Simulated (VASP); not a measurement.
# Na2Au (I4/mcm) in VASP: settings compared

Na2Au is run at these levels: BLYP+D3(BJ), LDA; tasks: single point.

Program: VASP 6.6.1. These are calculated values, not measurements. Logs are shortened: lines on timing, memory, paths and dates and some standing lists are left out, and cuts for length are marked.

## 1. The cell of the first run

It takes space group I4/mcm (No. 140, tetragonal). Conventional cell: a = 6.934 Å, b = 6.934 Å, c = 5.595 Å, α = 90.00°, β = 90.00°, γ = 90.00°. Within 3.9 Å of Na (site symmetry m2m) lie 4 Au at 2.95 Å and 11 Na at 3.21 to 3.67 Å. Au (site symmetry 422) has 2 Au at 2.80 Å and 8 Na at 2.95 Å within 3.7 Å.

## 2. Single point, BLYP+D3(BJ)

Input file INCAR:

```
PREC     = Accurate       # precision mode
ENCUT    = 520            # plane-wave cutoff, eV
EDIFF    = 1E-6           # SCF threshold, eV
ISMEAR   = -1             # smearing method
SIGMA    = 0.15           # smearing width, eV
LREAL    = False          # projectors in reciprocal space
LASPH    = True           # aspherical terms in the spheres
NELM     = 80             # most SCF steps
ALGO     = Normal         # electronic algorithm
ISIF     = 2              # what is computed and relaxed
LWAVE    = False          # write WAVECAR
LCHARG   = True           # write CHGCAR
GGA      = B5             # functional
ALDAX    = 1.0          
AGGAX    = 1.0          
AGGAC    = 1.0          
ALDAC    = 0.0          
IVDW     = 12             # dispersion correction
VDW_S6   = 1.0          
VDW_S8   = 2.6996       
VDW_A1   = 0.4298       
VDW_A2   = 4.2359       
LELF     = True           # ELF
LVHAR    = True         
NBANDS   = 34             # bands
```

Input file KPOINTS:

```
regular mesh
0
Gamma
  6 6 6
```

Input file POSCAR:

```
Na2Au
1.0
   -3.4670526928      3.4670526928      2.7975681385
    3.4670526928     -3.4670526928      2.7975681385
    3.4670526928      3.4670526928     -2.7975681385
Na Au
4 2
Direct
    0.6635770868      0.1635770868      0.8271541737
    0.1635770868      0.3364229132      0.5000000000
    0.3364229132      0.8364229132      0.1728458263
    0.8364229132      0.6635770868      0.5000000000
    0.2500000000      0.2500000000      0.0000000000
    0.7500000000      0.7500000000      0.0000000000
```

Potentials or basis: VASP PAW PBE potentials, release 64 (Na_pv, Au).

Started as:

```sh
$ cat potpaw_PBE.64/Na_pv/POTCAR potpaw_PBE.64/Au/POTCAR > POTCAR
$ mpirun -np 1 vasp_std > vasp.out
```

OUTCAR:

```text
PREC = Accurate
   ENCUT = 520
   EDIFF = 1E-6
   ISMEAR = -1
   LREAL = False
   LASPH = True
   NELM = 80
   ISIF = 2
   GGA = B5
   IVDW = 12
 IVDW          = 12

 ion  position               nearest neighbor table
   1  0.664  0.164  0.827-   5 2.95   6 2.95   5 2.95   6 2.95
   2  0.164  0.336  0.500-   5 2.95   5 2.95   6 2.95   6 2.95
   3  0.336  0.836  0.173-   5 2.95   6 2.95   5 2.95   6 2.95
   4  0.836  0.664  0.500-   6 2.95   6 2.95   5 2.95   5 2.95
   5  0.250  0.250  0.000-   6 2.80   6 2.80   1 2.95   3 2.95   1 2.95   3 2.95   2 2.95   2 2.95
                             4 2.95   4 2.95
   6  0.750  0.750  0.000-   5 2.80   5 2.80   1 2.95   3 2.95   1 2.95   3 2.95   4 2.95   4 2.95
                             2 2.95   2 2.95

  LATTYP: Found a body centered tetragonal cell.
 ALAT       =     6.9341053856
 C/A-ratio  =     0.8069009578

  Lattice vectors:

 A1 = (  -3.4670526928,   3.4670526928,   2.7975681385)
 A2 = (   3.4670526928,  -3.4670526928,   2.7975681385)
 A3 = (   3.4670526928,   3.4670526928,  -2.7975681385)

Analysis of symmetry for initial positions (statically):
=====================================================================
 Subroutine PRICEL returns:
 Original cell was already a primitive cell.

 Routine SETGRP: Setting up the symmetry group for a
 body centered tetragonal supercell.

 Subroutine GETGRP returns: Found 16 space group operations
 (whereof  8 operations were pure point group operations)
 out of a pool of 16 trial point group operations.

The static configuration has the point symmetry C_4h.
 The point group associated with its full space group is D_4h.

Analysis of symmetry for dynamics (positions and initial velocities):
=====================================================================
 Subroutine PRICEL returns:
 Original cell was already a primitive cell.

 Routine SETGRP: Setting up the symmetry group for a
 body centered tetragonal supercell.

 Subroutine GETGRP returns: Found 16 space group operations
 (whereof  8 operations were pure point group operations)
 out of a pool of 16 trial point group operations.

The dynamic configuration has the point symmetry C_4h.
 The point group associated with its full space group is D_4h.

 Subroutine INISYM returns: Found 16 space group operations
 (whereof  8 operations are pure point group operations),
 and found     1 'primitive' translations

----------------------------------------------------------------------------------------

                                     Primitive cell

  volume of cell :     134.5122

  direct lattice vectors                    reciprocal lattice vectors
    -3.467052693  3.467052693  2.797568138     0.000000000  0.144214710  0.178726657
     3.467052693 -3.467052693  2.797568138     0.144214710  0.000000000  0.178726657
     3.467052693  3.467052693 -2.797568138     0.144214710  0.144214710  0.000000000

  length of vectors
     5.645112598  5.645112598  5.645112598     0.229654306  0.229654306  0.203950399

  position of ions in fractional coordinates (direct lattice)
     0.663577087  0.163577087  0.827154174
     0.163577087  0.336422913  0.500000000
     0.336422913  0.836422913  0.172845826
     0.836422913  0.663577087  0.500000000
     0.250000000  0.250000000  0.000000000
     0.750000000  0.750000000  0.000000000

  ion indices of the primitive-cell ions
   primitive index   ion index
                 1           1
                 2           2
                 3           3
                 4           4
                 5           5
                 6           6

----------------------------------------------------------------------------------------

 KPOINTS: regular mesh

Automatic generation of k-mesh.
 Grid dimensions read from file:
 generate k-points for:    6    6    6

 Generating k-lattice:

  Cartesian coordinates                     Fractional coordinates (reciprocal lattice)
     0.000000000  0.024035785  0.029787776     0.166666667 -0.000000000  0.000000000
     0.024035785  0.000000000  0.029787776    -0.000000000  0.166666667  0.000000000
     0.024035785  0.024035785  0.000000000     0.000000000  0.000000000  0.166666667

  Length of vectors
     0.038275718  0.038275718  0.033991733

  Shift w.r.t. Gamma in fractional coordinates (k-lattice)
     0.000000000  0.000000000  0.000000000

 Subroutine IBZKPT returns following result:
 ===========================================

 Found     30 irreducible k-points:

 Following reciprocal coordinates:
            Coordinates               Weight
  0.000000  0.000000  0.000000      1.000000
  0.166667  0.000000  0.000000      8.000000
  0.333333 -0.000000  0.000000      8.000000
  0.500000  0.000000 -0.000000      4.000000
  0.166667  0.166667  0.000000      8.000000
  0.333333  0.166667  0.000000     16.000000
[... 16 lines left out ...]
 -0.333333 -0.333333  0.166667      8.000000
 -0.166667 -0.333333  0.166667      8.000000
 [... further k-points ...]
   k-points           NKPTS =     30   k-points in BZ     NKDIM =     30   number of bands    NBANDS=     34
   number of dos      NEDOS =    301   number of ions     NIONS =      6
   total plane-waves  NPLWV =  74088
   dimension x,y,z NGX =    42 NGY =   42 NGZ =   42
   dimension x,y,z NGXF=    84 NGYF=   84 NGZF=   84
   ions per type =               4   2
   NGX,Y,Z   is equivalent  to a cutoff of  12.37, 12.37, 12.37 a.u.
   NGXF,Y,Z  is equivalent  to a cutoff of  24.74, 24.74, 24.74 a.u.
 SYSTEM =  unknown system
   PREC   = accura    normal or accurate (medium, high low for compatibility)
   ISTART =      0    job   : 0-new  1-cont  2-samecut
   ICHARG =      2    charge: 1-file 2-atom 10-const
   ISPIN  =      1    spin polarized calculation?
   LNONCOLLINEAR =      F non collinear calculations
   LSORBIT =      F    spin-orbit coupling
   LASPH  =      T    aspherical Exc in radial PAW
   ENCUT  =  520.0 eV  38.22 Ry    6.18 a.u.  10.50 10.50 10.50*2*pi/ulx,y,z
   NELM   =     80;   NELMIN=  2; NELMDL= -5     # of ELM steps
   EDIFF  = 0.1E-05   stopping-criterion for ELM
   LREAL  =      F    real-space projection
   EDIFFG = 0.1E-04   stopping-criterion for IOM
   NSW    =      0    number of steps for IOM
   IBRION =     -1    ionic relax: 0-MD 1-quasi-New 2-CG
   NFREE  =      0    steps in history (QN), initial steepest desc. (CG)
   ISIF   =      2    stress and relaxation
   ISYM   =      2    0-nonsym 1-usesym 2-fastsym
   POTIM  = 0.5000    time-step for ionic-motion
   TEBEG  =    0.0;   TEEND  =   0.0 temperature during run
   PSTRESS=    0.0 pullay stress
   NELECT =      50.0000    total number of electrons
   NUPDOWN=      -1.0000    fix difference up-down
   EMIN   =  10.00;   EMAX   =-10.00  energy-range for DOS
   EFERMI =   0.00;   METHOD = LEGACY
   ISMEAR =    -1;   SIGMA  =   0.15  broadening in eV -4-tet -1-fermi 0-gaus
   EFERMI_NEDOS =   21; number of points for ismear=-14 and -15
   IALGO  =     38    algorithm
   IMIX   =      4    mixing-type and parameters
     AMIX     =   0.40;   BMIX     =  1.00
     AMIX_MAG =   1.60;   BMIX_MAG =  1.00
  volume/ion in A,a.u.               =      22.42       151.29
  Fermi-wavevector in a.u.,A,eV,Ry     =   1.177094  2.224384 18.851542  1.385549
  Thomas-Fermi vector in A             =   2.313446
   LORBIT       =      0    0 simple, 1 ext, 2 COOP (PROOUT), +10 PAW based schemes
   GGA     = B5    functional components
   LHFCALC =     F    Hartree Fock is set to
   AEXX    =    0.0000 exact exchange contribution
   IVDW    =    12    specifies the selected vdW correction
   LEPSILON=     F    determine dielectric tensor
   LRPA    =     F    only Hartree local field effects (RPA)
 non-spin polarized calculation
  energy-cutoff  :      520.00
  volume of cell :      134.51
 maximum number of plane-waves:      3648
 NGX is ok and might be reduce to    42
   NGX = 21   NGY = 21   NGZ = 21

 number of electron      50.0000000 magnetization

 Free energy of the ion-electron system (eV)
  ---------------------------------------------------
  ext. energy  EPLUGINS =         0.00000000
  ---------------------------------------------------
  free energy    TOTEN  =       -11.11304263 eV

  energy without entropy =      -10.98317987  energy(sigma->0) =      -11.04811125

 E-fermi :   3.9617     XC(G=0):  -8.4060

 val. band max:        3.9451511012   @ k =   0.3333  -0.0000   0.0000
 cond. band min:       3.9988100976   @ k =  -0.3333   0.5000   0.1667
 fundamental gap:      0.0536589964
 Fermi energy:         3.9617097475

 k-point     1 :       0.0000    0.0000    0.0000
  band No.  band energies     occupation
      1     -20.9707      2.00000
      2     -20.9633      2.00000
      3     -20.9397      2.00000
      4     -20.9397      2.00000
      5     -20.9154      2.00000
      6     -20.9154      2.00000
[... 26 lines left out ...]
     33       9.4802      0.00000
     34       9.6793      0.00000

 k-point     2 :       0.1667    0.0000    0.0000
  band No.  band energies     occupation
      1     -20.9723      2.00000
      2     -20.9632      2.00000
      3     -20.9422      2.00000
      4     -20.9389      2.00000
      5     -20.9124      2.00000
      6     -20.9122      2.00000
[... 26 lines left out ...]
     33       9.7810      0.00000
     34      10.0321      0.00000

 k-point     3 :       0.3333   -0.0000    0.0000
  band No.  band energies     occupation
      1     -20.9735      2.00000
      2     -20.9664      2.00000
      3     -20.9419      2.00000
      4     -20.9326      2.00000
      5     -20.9108      2.00000
      6     -20.9077      2.00000
[... 26 lines left out ...]
     33      10.0434      0.00000
     34      11.4801      0.00000
[... 704 lines left out ...]
 k-point    23 :      -0.3333   -0.3333    0.1667
  band No.  band energies     occupation
      1     -20.9787      2.00000
      2     -20.9525      2.00000
      3     -20.9446      2.00000
      4     -20.9316      2.00000
      5     -20.9218      2.00000
      6     -20.9129      2.00000
[... 26 lines left out ...]
     33      11.9723      0.00000
     34      11.9866      0.00000

 k-point    24 :      -0.1667   -0.3333    0.1667
  band No.  band energies     occupation
      1     -20.9815      2.00000
      2     -20.9558      2.00000
      3     -20.9365      2.00000
      4     -20.9354      2.00000
      5     -20.9202      2.00000
      6     -20.9059      2.00000
[... 26 lines left out ...]
     33      11.3263      0.00000
     34      12.1123      0.00000

 [... further k-points ...]

------------------------ aborting loop because EDIFF is reached ----------------------------------------

 Edisp (eV)   -4.40251

 E8    (eV) :    -3.3437

  FORCE on cell =-STRESS in cart. coord.  units (eV):
  Direction    XX          YY          ZZ          XY          YZ          ZX
  --------------------------------------------------------------------------------------
  -------------------------------------------------------------------------------------
  Total       0.04197     0.04197     0.13997     0.00000     0.00000     0.00000
  in kB       0.49985     0.49985     1.66723     0.00000     0.00000     0.00000
  external pressure =        0.89 kB  Pullay stress =        0.00 kB

 VOLUME and BASIS-vectors are now :
 -----------------------------------------------------------------------------
  energy-cutoff  :      520.00
  volume of cell :      134.51
      direct lattice vectors                 reciprocal lattice vectors
    -3.467052693  3.467052693  2.797568138     0.000000000  0.144214710  0.178726657
     3.467052693 -3.467052693  2.797568138     0.144214710  0.000000000  0.178726657
     3.467052693  3.467052693 -2.797568138     0.144214710  0.144214710  0.000000000

 POSITION                                       TOTAL-FORCE (eV/Angst)
 -----------------------------------------------------------------------------------
      1.13426      4.60131     -0.00000        -0.004026     -0.004026     -0.000000
      2.33279      1.13426      0.00000         0.004026     -0.004026     -0.000000
      2.33279     -1.13426      2.79757         0.004026      0.004026      0.000000
      1.13426      2.33279      2.79757        -0.004026      0.004026     -0.000000
      0.00000      0.00000      1.39878         0.000000      0.000000     -0.000000
      0.00000      0.00000      4.19635        -0.000000      0.000000     -0.000000
 -----------------------------------------------------------------------------------
    total drift:                               -0.000000     -0.000000      0.000000

  FREE ENERGIE OF THE ION-ELECTRON SYSTEM (eV)
  ---------------------------------------------------
  free  energy   TOTEN  =       -15.5155496236 eV

  energy  without entropy=      -15.3856868656  energy(sigma->0) =      -15.45061824
```

Wall time 82 s (1 thread of Intel Xeon 6975P-C (Granite Rapids), shared host); peak memory 0.31 GiB.

What came out:

| Property | Result |
| --- | --- |
| Free energy | -15.5155 eV |
| Pressure | 0.1 GPa |
| Largest force | 0.006 eV/Å |
| Band gap on the k mesh | zero (bands 25 and 26 overlap by 2.19 eV) |
| Dispersion energy per atom | -0.734 eV |

Forces on the atoms (eV/Å):
```
Na  -0.004 -0.004  0.000
Na   0.004 -0.004  0.000
Na   0.004  0.004  0.000
Na  -0.004  0.004  0.000
Au   0.000  0.000  0.000
Au   0.000  0.000  0.000
```

Stress tensor (GPa, compression positive):
```
0.05 0.00 0.00
0.00 0.05 0.00
0.00 0.00 0.17
```

Levels at points of the mesh, in eV from the Fermi level:
```csv
k point,band 21,band 22,band 23,band 24,band 25,band 26,band 27,band 28,band 29,band 30
"(0.00, 0.00, 0.00)",-3.52,-3.20,-3.20,1.00,1.00,1.03,1.31,1.74,2.63,2.63
"(0.50, 0.00, 0.00)",-4.26,-4.26,-4.13,-4.13,0.18,0.18,1.18,1.18,3.95,3.95
"(0.50, 0.50, 0.00)",-3.67,-3.20,-3.20,-2.63,0.71,1.25,1.53,1.80,3.03,4.06
"(0.50, 0.50, 0.50)",-3.91,-3.20,-3.20,-1.35,-1.35,-0.08,0.08,0.65,4.86,4.86
```

Caveat: the PAW data sets were made with another functional, which shifts forces and pressure a little; spin-orbit coupling is left out, which moves the levels of the heavy elements.

## 3. Single point, LDA

This run uses another cell than the first one, of 23.22 Å³/atom.

Input file INCAR:

```
ALGO     = Normal         # electronic algorithm
EDIFF    = 1E-6           # SCF threshold, eV
ENCUT    = 520            # plane-wave cutoff, eV
ISIF     = 2              # what is computed and relaxed
ISMEAR   = -1             # smearing method
LASPH    = True           # aspherical terms in the spheres
LCHARG   = True           # write CHGCAR
LELF     = True           # ELF
LREAL    = False          # projectors in reciprocal space
LVHAR    = True         
LWAVE    = False          # write WAVECAR
NBANDS   = 34             # bands
NELM     = 80             # most SCF steps
PREC     = Accurate       # precision mode
SIGMA    = 0.15           # smearing width, eV
```

Input file KPOINTS:

```
k-points
0
Gamma
  6 6 6
```

Input file POSCAR:

```
Na2Au
1.0
   -3.5791856985      3.5791856985      2.7187146117
    3.5791856985     -3.5791856985      2.7187146117
    3.5791856985      3.5791856985     -2.7187146117
Na Au
4 2
Direct
    0.6723748782      0.1723748782      0.8447497563
    0.1723748782      0.3276251218      0.5000000000
    0.3276251218      0.8276251218      0.1552502437
    0.8276251218      0.6723748782      0.5000000000
    0.2500000000      0.2500000000      0.0000000000
    0.7500000000      0.7500000000      0.0000000000
```

Potentials or basis: VASP PAW LDA potentials, release 64 (Na_pv, Au).

Started as:

```sh
$ cat potpaw_LDA.64/Na_pv/POTCAR potpaw_LDA.64/Au/POTCAR > POTCAR
$ mpirun -np 1 vasp_std > vasp.out
```

Wall time 79 s (1 thread of Intel Xeon 6975P-C (Granite Rapids), shared host); peak memory 0.31 GiB.

The run converged. Its results:

- Free energy: -16.2594 eV
- Pressure: 0.1 GPa
- Largest force: 0.006 eV/Å
- Band gap on the k mesh: zero (bands 25 and 26 overlap by 2.31 eV)

Forces on the atoms (eV/Å):
```
Na  -0.004 -0.004  0.000
Na   0.004 -0.004  0.000
Na   0.004  0.004  0.000
Na  -0.004  0.004  0.000
Au   0.000  0.000  0.000
Au   0.000  0.000  0.000
```

Stress tensor (GPa, compression positive):
```
0.06 0.00 0.00
0.00 0.06 0.00
0.00 0.00 0.18
```

Levels at points of the mesh, in eV from the Fermi level:
| k point | band 21 | band 22 | band 23 | band 24 | band 25 | band 26 | band 27 | band 28 | band 29 | band 30 |
| --- | --- | --- | --- | --- | --- | --- | --- | --- | --- | --- |
| (0.00, 0.00, 0.00) | -3.28 | -2.85 | -2.85 | 0.78 | 0.78 | 0.86 | 1.42 | 2.46 | 2.88 | 2.88 |
| (0.50, 0.00, 0.00) | -4.08 | -4.08 | -3.98 | -3.98 | 0.23 | 0.23 | 1.16 | 1.16 | 3.81 | 3.81 |
| (0.50, 0.50, 0.00) | -3.40 | -2.85 | -2.85 | -2.56 | 0.88 | 1.50 | 1.90 | 1.94 | 2.88 | 3.69 |
| (0.50, 0.50, 0.50) | -3.58 | -2.85 | -2.85 | -1.43 | -1.43 | 0.03 | 0.20 | 1.29 | 4.99 | 4.99 |

Caveat: spin-orbit coupling is left out, which moves the levels of the heavy elements.

The gap in the log of VASP goes by the Fermi energy; the results here count the filled bands.